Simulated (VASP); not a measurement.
**LaP (strained measured structure), PBE single-point calculation: the unnamed code's output and VASP's**

```
CELL_PARAMETERS angstrom
0.00000 3.03744 3.03744
3.21209 0.00000 3.03744
3.21209 3.03744 0.00000
ATOMIC_POSITIONS crystal
La 0.00000 0.00000 0.00000
P 0.50000 0.50000 0.50000
```

The unnamed code printed

```
SCF 1 converged in 6 iterations: F = -7008.870913 eV  dr2 = 2.72e-9
  greatest PAW one-centre occupation: 0.972 electrons in one spin orbital (limit 2), on the La atom at site 0 (counted from 0), in its partial waves of l = 0
NSCF: frozen V_eff on 7 k-points
SCF converged after 6 iterations
Free energy (F): -7008.870913 eV
Harris-Foulkes:  -7008.870913 eV  (|F-HF|=1.15e-10)
Internal energy: -7008.870650 eV  (E = F + TS)
E sigma→0 (E₀):  -7008.870782 eV
Entropy (-TS):   -0.000263 eV (-0.132 meV/atom)
Fermi energy:    8.168170 eV
--- Per-component energies (eV) ---
  E_band       = -53.531342
  E_kinetic    = 258.494170
  E_local      = -424.365591  (includes V_loc(G=0)·N_el)
  E_nonlocal   = 129.678114
  E_hartree    = 130.627927
  E_xc         = -199.852968
  E_vxc        = -206.941221  (∫ρ·V_xc dr)
  E_paw        = -5986.091932  (= ΣΔE_a)
  E_vpaw       = -71.651970  (= ΣTr[D̂ρ^β])
  E_aug_tail   = 0.000003  (compensation charges beyond the density's cutoff)
  E_ewald      = -917.360373
  E_smearing   = -0.000263  (= −TS)
  E_closure    = 0.000000  (closes the sum)
  Σ components = -7008.870913   (vs F -7008.870913, Δ=0.00e0)
--- Forces (eV/Å), atoms counted from 1 ---
  atom   1  La     0.00000000     0.00000000    -0.00000000
  atom   2  P      0.00000000     0.00000000    -0.00000000
  max |Σ_I F_I| component: 4.73e-30 eV/Å
--- Stress (GPa, compression-positive) ---
       -6.929238       0.000000       0.000000
        0.000000      -2.150973       0.000000
        0.000000       0.000000      -2.150973
  P = ⅓ Tr σ = -3.7437 GPa (-37.437 kbar)
--- Band table (eV; the first three rows and the last of 59) ---
  k-point 0: bands = ["-23.9717", "-7.5093", "-7.4925", "-7.4925", "-0.9299", "8.0674", "8.1913", "8.1913", "9.5975", "10.0221", "10.0221", "10.3150"]
  k-point 1: bands = ["-23.9669", "-7.5780", "-7.5130", "-7.4953", "-0.7612", "7.5022", "7.7457", "7.8097", "9.7477", "10.0157", "10.1624", "10.5477"]
  k-point 2: bands = ["-23.9555", "-7.7611", "-7.5340", "-7.5021", "-0.3438", "6.4240", "7.1304", "7.1716", "9.9133", "10.2964", "10.4099", "10.6963"]
  k-point 58: bands = ["-23.9260", "-7.7756", "-7.7756", "-7.6589", "-0.3445", "6.6611", "7.2178", "7.2178", "10.0131", "10.0131", "10.7202", "10.7202"]
```

The two codes use different PAW datasets and cutoffs. VASP's cell holds 16 valence electrons and the unnamed code's 16. The unnamed code's stress includes a Pulay correction; VASP's doesn't.

What does VASP give for the same cell and level of theory?

gap between bands v and c -0.04 eV (bands overlap: a metal); least direct gap 0.19 eV; pressure -3.9 GPa.

From OUTCAR

```
k-points           NKPTS =     59   k-points in BZ     NKDIM =     59   number of bands    NBANDS=     15

   NELECT =      16.0000    total number of electrons

   dimension x,y,z NGX =    32 NGY =   36 NGZ =   36
   dimension x,y,z NGXF=    64 NGYF=   72 NGZF=   72

  energy-cutoff  :      520.00
  volume of cell :       59.27
      direct lattice vectors                 reciprocal lattice vectors
     0.000000000  3.037438773  3.037438773    -0.155661817  0.164612372  0.164612372
     3.212091503  0.000000000  3.037438773     0.155661817 -0.164612372  0.164612372
     3.212091503  3.037438773  0.000000000     0.155661817  0.164612372 -0.164612372

 k-points in reciprocal lattice and weights: KPOINTS created by Atomic Simulation Env
   0.00000000  0.00000000  0.00000000       0.002
   0.12500000  0.00000000  0.00000000       0.016
   0.25000000  0.00000000  0.00000000       0.016
   0.37500000  0.00000000  0.00000000       0.016
   0.50000000  0.00000000  0.00000000       0.008
   0.12500000  0.12500000  0.00000000       0.008
   0.25000000  0.12500000  0.00000000       0.031
   0.37500000  0.12500000  0.00000000       0.031
   ...

 E-fermi :   5.8555

 k-point     1 :       0.0000    0.0000    0.0000
  band No.  band energies     occupation
      1     -26.3040      2.00000
      2      -9.8415      2.00000
      3      -9.8238      2.00000
      4      -9.8238      2.00000
      5      -3.2446      2.00000
      6       5.7593      1.98379
      7       5.8834      0.39730
      8       5.8834      0.39729
      9       7.2825      0.00000
     10       7.7069      0.00000
     11       7.7069      0.00000
     12       7.9991      0.00000
     13       8.1822      0.00000
     14       8.4447      0.00000
     15       8.6148      0.00000

 k-point     2 :       0.1250    0.0000    0.0000
  band No.  band energies     occupation
      1     -26.2993      2.00000
      2      -9.9093      2.00000
      3      -9.8448      2.00000
      4      -9.8266      2.00000
      5      -3.0765      2.00000
      6       5.1902      2.00000
      7       5.4344      2.00000
      8       5.4985      2.00000
      9       7.4416      0.00000
     10       7.7107      0.00000
     11       7.8540      0.00000
     12       8.2580      0.00000
     13       8.3589      0.00000
     14       8.4917      0.00000
     15       8.6279      0.00000

 k-point     3 :       0.2500    0.0000    0.0000
  band No.  band energies     occupation
      1     -26.2879      2.00000
      2     -10.0917      2.00000
      3      -9.8659      2.00000
      4      -9.8334      2.00000
      5      -2.6606      2.00000
      6       4.1097      2.00000
      7       4.8171      2.00000
      8       4.8585      2.00000
      9       7.6202      0.00000
     10       8.0088      0.00000
     11       8.1264      0.00000
     12       8.4331      0.00000
     13       8.5130      0.00000
     14       8.5179      0.00000
     15       8.6325      0.00000

 k-point     4 :       0.3750    0.0000    0.0000
  band No.  band energies     occupation
      1     -26.2764      2.00000
      2     -10.2621      2.00000
      3      -9.8862      2.00000
      4      -9.8401      2.00000
      5      -2.2164      2.00000
      6       3.2405      2.00000
      7       4.3839      2.00000
      8       4.3960      2.00000
      9       7.9019      0.00000
     10       8.2275      0.00000
     11       8.2667      0.00000
     12       8.4805      0.00000
     13       8.5267      0.00000
     14       8.5687      0.00000
     15       8.6365      0.00000

 k-point     5 :       0.5000    0.0000    0.0000
  band No.  band energies     occupation
      1     -26.2717      2.00000
      2     -10.3295      2.00000
      3      -9.8946      2.00000
      4      -9.8428      2.00000
      5      -2.0177      2.00000
      6       2.9027      2.00000
      7       4.2322      2.00000
      8       4.2331      2.00000
      9       8.0673      0.00000
     10       8.2784      0.00000
     11       8.2987      0.00000
     12       8.4919      0.00000
     13       8.5288      0.00000
     14       8.5827      0.00000
     15       8.6381      0.00000

 k-point     6 :       0.1250    0.1250    0.0000
  band No.  band energies     occupation
      1     -26.2973      2.00000
      2      -9.9055      2.00000
      3      -9.8603      2.00000
      4      -9.8517      2.00000
      5      -3.0147      2.00000
      6       4.7695      2.00000
      7       5.5530      2.00000
      8       5.6616      1.99988
      9       7.2270      0.00000
     10       7.7783      0.00000
     11       8.0871      0.00000
     12       8.0900      0.00000
     13       8.3835      0.00000
     14       8.4810      0.00000
     15       8.6809      0.00000

 ...

  Total       -2.6012690     -0.8411380     -0.8411380      0.0000000      0.0000000      0.0000000
  in kB      -70.3174127    -22.7376136    -22.7376136      0.0000000      0.0000000      0.0000000
  external PRESSURE =     -38.5975466 kB  Pullay stress =       0.0000000 kB

 POSITION                                       TOTAL-FORCE (eV/Angst)
 -----------------------------------------------------------------------------------
      0.00000      0.00000      0.00000         0.000000      0.000000      0.000000
      3.21209      3.03744      3.03744        -0.000000     -0.000000      0.000000
 -----------------------------------------------------------------------------------
    total drift:                                0.000000     -0.000000     -0.000000

  FREE ENERGIE OF THE ION-ELECTRON SYSTEM (eV)
  ---------------------------------------------------
  free  energy   TOTEN  =       -13.3606707885 eV

  energy  without entropy=      -13.3604147685  energy(sigma->0) =      -13.36054278
```

Time and hardware: the PBE single point behind this (2 atoms in its input) took 63 s of wall time on one MPI rank of Intel Xeon Platinum 8488C. Launch command: `mpirun -np 1 vasp_std`. The host was shared with other jobs.
